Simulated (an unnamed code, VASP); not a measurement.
# ZnS (Wurtzite-2H): VASP beside the unnamed code, part 2 of 2

One calculation is typed for both programs; each brings its own data sets. How far apart do they land? Of the first pair: The structure shown is the start of the unnamed-code relaxation below; VASP solves that cell, so the two are compared at the walk's first step.

VASP 6.6.1 and the unnamed code.

So far: Starting point; the unnamed code: relaxation, LDA; VASP: single point, LDA, start cell, pair 1.

**3. VASP: single point, LDA, start cell, pair 1 (continued)**

Level of this step: LDA; plane waves and PAW (S, Zn) (VASP).

Numbers of over 12 decimals in the logs are rounded to 6 here.

Parts of OUTCAR (step 3):

```text
ion  position               nearest neighbor table
   1  0.333  0.667  0.376-   4 2.30   4 2.30   4 2.30   3 2.35
   2  0.667  0.333  0.876-   3 2.30   3 2.30   3 2.30   4 2.35
   3  0.333  0.667  0.009-   2 2.30   2 2.30   2 2.30   1 2.35
   4  0.667  0.333  0.509-   1 2.30   1 2.30   1 2.30   2 2.35

  LATTYP: Found a hexagonal cell.
 ALAT       =     3.7116180000
 C/A-ratio  =     1.7212328963

 Subroutine GETGRP returns: Found 12 space group operations
 (whereof  6 operations were pure point group operations)

The static configuration has the point symmetry C_3v.
 The point group associated with its full space group is C_6v.

 Found     95 irreducible k-points:

   k-points           NKPTS =     95   k-points in BZ     NKDIM =     95   number of bands    NBANDS=     24

   dimension x,y,z NGX =    24 NGY =   24 NGZ =   42
   dimension x,y,z NGXF=    48 NGYF=   48 NGZF=   84

   ENCUT  =  400.0 eV  29.40 Ry    5.42 a.u.   6.05  6.05 10.42*2*pi/ulx,y,z

   NELECT =      36.0000    total number of electrons

 k-points in reciprocal lattice and weights: Automatic mesh
   0.00000000  0.00000000  0.00000000       0.001
   0.08333333 -0.00000000  0.00000000       0.005
   0.16666667 -0.00000000  0.00000000       0.005
   0.25000000 -0.00000000  0.00000000       0.005
   0.33333333 -0.00000000  0.00000000       0.005
   0.41666667 -0.00000000  0.00000000       0.005
   0.50000000 -0.00000000  0.00000000       0.003
   0.08333333  0.08333333  0.00000000       0.005
   0.16666667  0.08333333  0.00000000       0.010
[...]
0.33333333  0.25000000  0.50000000       0.010
   0.33333333  0.33333333  0.50000000       0.002

 average (electrostatic) potential at core
       1 -88.9413       2 -88.9413       3 -37.2265       4 -37.2265

 E-fermi :   3.3288

 k-point     1 :       0.0000    0.0000    0.0000
  band No.  band energies     occupation
    ...
     14       1.5195      2.00000
     15       1.5195      2.00000
     16       2.0149      2.00000
     17       2.3687      2.00000
     18       2.3687      2.00000
     19       4.2890      0.00000
     20       5.6760      0.00000
     21       8.2978      0.00000
     22       8.6710      0.00000
     23       8.6710      0.00000
    ...

 k-point     2 :       0.0833   -0.0000    0.0000
  band No.  band energies     occupation
    ...
     14       1.0926      2.00000
     15       1.3974      2.00000
     16       1.8424      2.00000
     17       1.9889      2.00000
     18       2.3008      2.00000
     19       4.7034      0.00000
     20       6.0601      0.00000
     21       8.3661      0.00000
     22       8.5221      0.00000
     23       8.8111      0.00000
    ...

 k-point     3 :       0.1667   -0.0000    0.0000
  band No.  band energies     occupation
    ...
     14       0.1698      2.00000
     15       0.9339      2.00000
     16       1.0938      2.00000
     17       1.8056      2.00000
     18       2.1133      2.00000
     19       5.3718      0.00000
     20       6.6122      0.00000
     21       8.0540      0.00000
     22       8.7605      0.00000
     23       9.1091      0.00000
    ...

  Total       -0.1285817     -0.1285817     -2.7296808      0.0000000      0.0000000      0.0000000
  in kB       -2.7028967     -2.7028976    -57.3802304      0.0000000      0.0000000      0.0000000
  external PRESSURE =     -20.9286749 kB  Pullay stress =       0.0000000 kB

  energy-cutoff  :      400.00
  volume of cell :       76.22
      direct lattice vectors                 reciprocal lattice vectors
     3.711618000  0.000000000  0.000000000     0.269424278  0.155552154  0.000000000
    -1.855809000  3.214356000  0.000000000     0.000000000  0.311104308  0.000000000
     0.000000000  0.000000000  6.388559000     0.000000000  0.000000000  0.156529822

 POSITION                                       TOTAL-FORCE (eV/Angst)
 -----------------------------------------------------------------------------------
     -0.00000      2.14290      2.40407        -0.000000     -0.000000     -0.045284
      1.85581      1.07145      5.59835         0.000000      0.000000     -0.045284
     -0.00000      2.14290      0.05552        -0.000000     -0.000000      0.045284
      1.85581      1.07145      3.24980         0.000000      0.000000      0.045284
 -----------------------------------------------------------------------------------
    total drift:                               -0.000000     -0.000000     -0.001318

  FREE ENERGIE OF THE ION-ELECTRON SYSTEM (eV)
  ---------------------------------------------------
  free  energy   TOTEN  =       -16.3536104885 eV

  energy  without entropy=      -16.3536104885  energy(sigma->0) =      -16.35361049

 total charge
# of ion       s       p       d       tot
------------------------------------------
    1        1.313   2.428   0.000   3.742
    2        1.313   2.428   0.000   3.742
    3        0.541   0.516   9.801  10.858
    4        0.541   0.516   9.801  10.858
--------------------------------------------------
tot          3.710   5.888  19.601  29.199

[... 3 further parts left out ...]
```

The run ends at a pressure of -2.09 GPa, with forces up to 0.045 eV/Å.

**4. Differences**

Known differences besides the potentials themselves: the two LDA forms differ slightly; fixed occupations in the unnamed code, narrow Gaussian smearing in VASP; the cutoff is 420 eV in the unnamed code and 400 eV in VASP; VASP's log shows a relativistic correction to its local exchange, the unnamed code's none. Total energies have different zeros and are not compared.

Forces (eV/Å; atoms numbered as in POSCAR):

```
atom       unnamed x, y, z          VASP x, y, z
  S1  0.000, 0.000, -0.043  0.000, 0.000, -0.045
  S2  0.000, 0.000, -0.043  0.000, 0.000, -0.045
 Zn3   0.000, 0.000, 0.043   0.000, 0.000, 0.045
 Zn4   0.000, 0.000, 0.043   0.000, 0.000, 0.045
```

The forces differ by 1.4 meV/Å r.m.s., which is 5.4 % of the r.m.s. force of 0.026 eV/Å (both taken over all components).

**5. The unnamed code: relaxation, LDA**

This run makes the geometry at which the two programs are then compared. The cell compared in this pair holds 75.89 Å³, against 76.22 Å³ for the pair before.

The structure compared here is the end of the unnamed-code relaxation.

This is the run of step 2 again, met here at its other cell.

**6. VASP: single point, LDA, cell relaxed in part, pair 2**

The same cell, functional (in two slightly different forms) and mesh now go to VASP, with its own data sets.

INCAR reads:

```
SYSTEM = ZnS
PREC = Accurate
ENCUT = 500
EDIFF = 1E-06
NELM = 120
ISMEAR = 0
SIGMA = 0.01
LREAL = .FALSE.
ALGO = Normal
GGA = CA
NBANDS = 24
LORBIT = 11
LWAVE = .FALSE.
LCHARG = .FALSE.
ISIF = 2
LASPH = .TRUE.
GGA_COMPAT = .FALSE.
EFERMI = MIDGAP
```

POSCAR reads:

```
ZnS
1.0
    3.7035982802      0.0000000000      0.0000000000
   -1.8517991401      3.2074101960      0.0000000000
    0.0000000000      0.0000000000      6.3885588490
S Zn
2 2
Direct
    0.3333333355      0.6666666645      0.3754680520
    0.6666666645      0.3333333355      0.8754680520
    0.3333333316      0.6666666684      0.0095319480
    0.6666666684      0.3333333316      0.5095319480
```

KPOINTS reads:

```
Automatic mesh
0
Gamma
12 12 8
0 0 0
```

PAW data sets: S and Zn (LDA family, release 64).

The run is started by

```sh
$ mpirun -np 1 vasp_std
```

What it wrote:

```text
[... set-up lines as in an earlier step ...]
 entering main loop
       N       E                     dE             d eps       ncg     rms          rms(c)
DAV:   1     0.229684503281E+03    0.22968E+03   -0.17070E+04  4560   0.178E+03
DAV:   2     0.358759245414E+01   -0.22610E+03   -0.21856E+03  4816   0.358E+02
DAV:   3    -0.168116876715E+02   -0.20399E+02   -0.20282E+02  5616   0.111E+02
DAV:   4    -0.172247659718E+02   -0.41308E+00   -0.41280E+00  5360   0.162E+01
[...]
DAV:  11    -0.163554656301E+02   -0.20309E-04   -0.73220E-05  5768   0.947E-02    0.896E-02
DAV:  12    -0.163554623549E+02    0.32752E-05   -0.15905E-05  5840   0.602E-02    0.105E-02
DAV:  13    -0.163554624128E+02   -0.57981E-07   -0.77145E-07  3304   0.610E-03
   1 F= -.16355462E+02 E0= -.16355462E+02  d E =0.000000E+00
```

From OUTCAR (step 6):

```text
  Total        0.1179900      0.1179900     -2.4652303      0.0000000      0.0000000     -0.0000000
  in kB        2.4910046      2.4910046    -52.0459332      0.0000000      0.0000000     -0.0000000
  external PRESSURE =     -15.6879747 kB  Pullay stress =       0.0000000 kB

 POSITION                                       TOTAL-FORCE (eV/Angst)
 -----------------------------------------------------------------------------------
      0.00000      2.13827      2.39870        -0.000000     -0.000000     -0.003298
      1.85180      1.06914      5.59298         0.000000      0.000000     -0.003298
     -0.00000      2.13827      0.06090        -0.000000      0.000000      0.003298
      1.85180      1.06914      3.25517        -0.000000      0.000000      0.003298
 -----------------------------------------------------------------------------------
    total drift:                               -0.000007      0.000003      0.002578

  FREE ENERGIE OF THE ION-ELECTRON SYSTEM (eV)
  ---------------------------------------------------
  free  energy   TOTEN  =       -16.3554624128 eV

  energy  without entropy=      -16.3554624128  energy(sigma->0) =      -16.35546241

[... 1 part as in an earlier step ...]

[... 2 further parts left out ...]
[key lines of the parts left out:]
E-fermi :   3.3800
```

The run ends at a pressure of -1.57 GPa, with forces up to 0.0033 eV/Å.

**7. Side by side**

What differs besides the data sets and the points named for the pairs above, as far as they apply: the cutoff is 420 eV in the unnamed code and 500 eV in VASP; the unnamed code's pressure holds a Pulay correction, VASP's none. Total energies have different zeros and are not compared.

The two programs side by side:

```
              quantity  unnamed  VASP  difference
        pressure (GPa)   -1.82  -1.57       -0.25
gap on the k mesh (eV)   1.884  1.921      -0.036
```

The largest component of a force difference here is 3 meV/Å. A gap on the mesh is an upper bound, since the band edges may lie between its points.

**8. What came out**

| Quantity | Value |
| --- | --- |
| r.m.s. force difference (single point, LDA, start cell, pair 1) | 1.4 meV/Å |
| difference in gap on the k mesh (single point, LDA, cell relaxed in part, pair 2) | -0.036 eV |

In words: The difference in gap on the k mesh is -0.036 eV (single point, LDA, cell relaxed in part, pair 2), within the 0.08 eV picked in this series as the mark of a large difference. How closely two codes agree says nothing of how well the functional describes the real material.

[Lines on the potential files, build, host, timing and source positions are cut from VASP's logs without a mark.]

[Logs are printed without paths, hosts, clocks, repeated set-up lines and the standing remarks that a program may print on its own settings, such as how far it seeks lower states.]

[Hosts, paths, dates, database ids (printed as entryN), source tags and the programs' standing remarks are cut or masked in the printed files.]

[VASP runs that did not converge can be left out without a line of their own.]
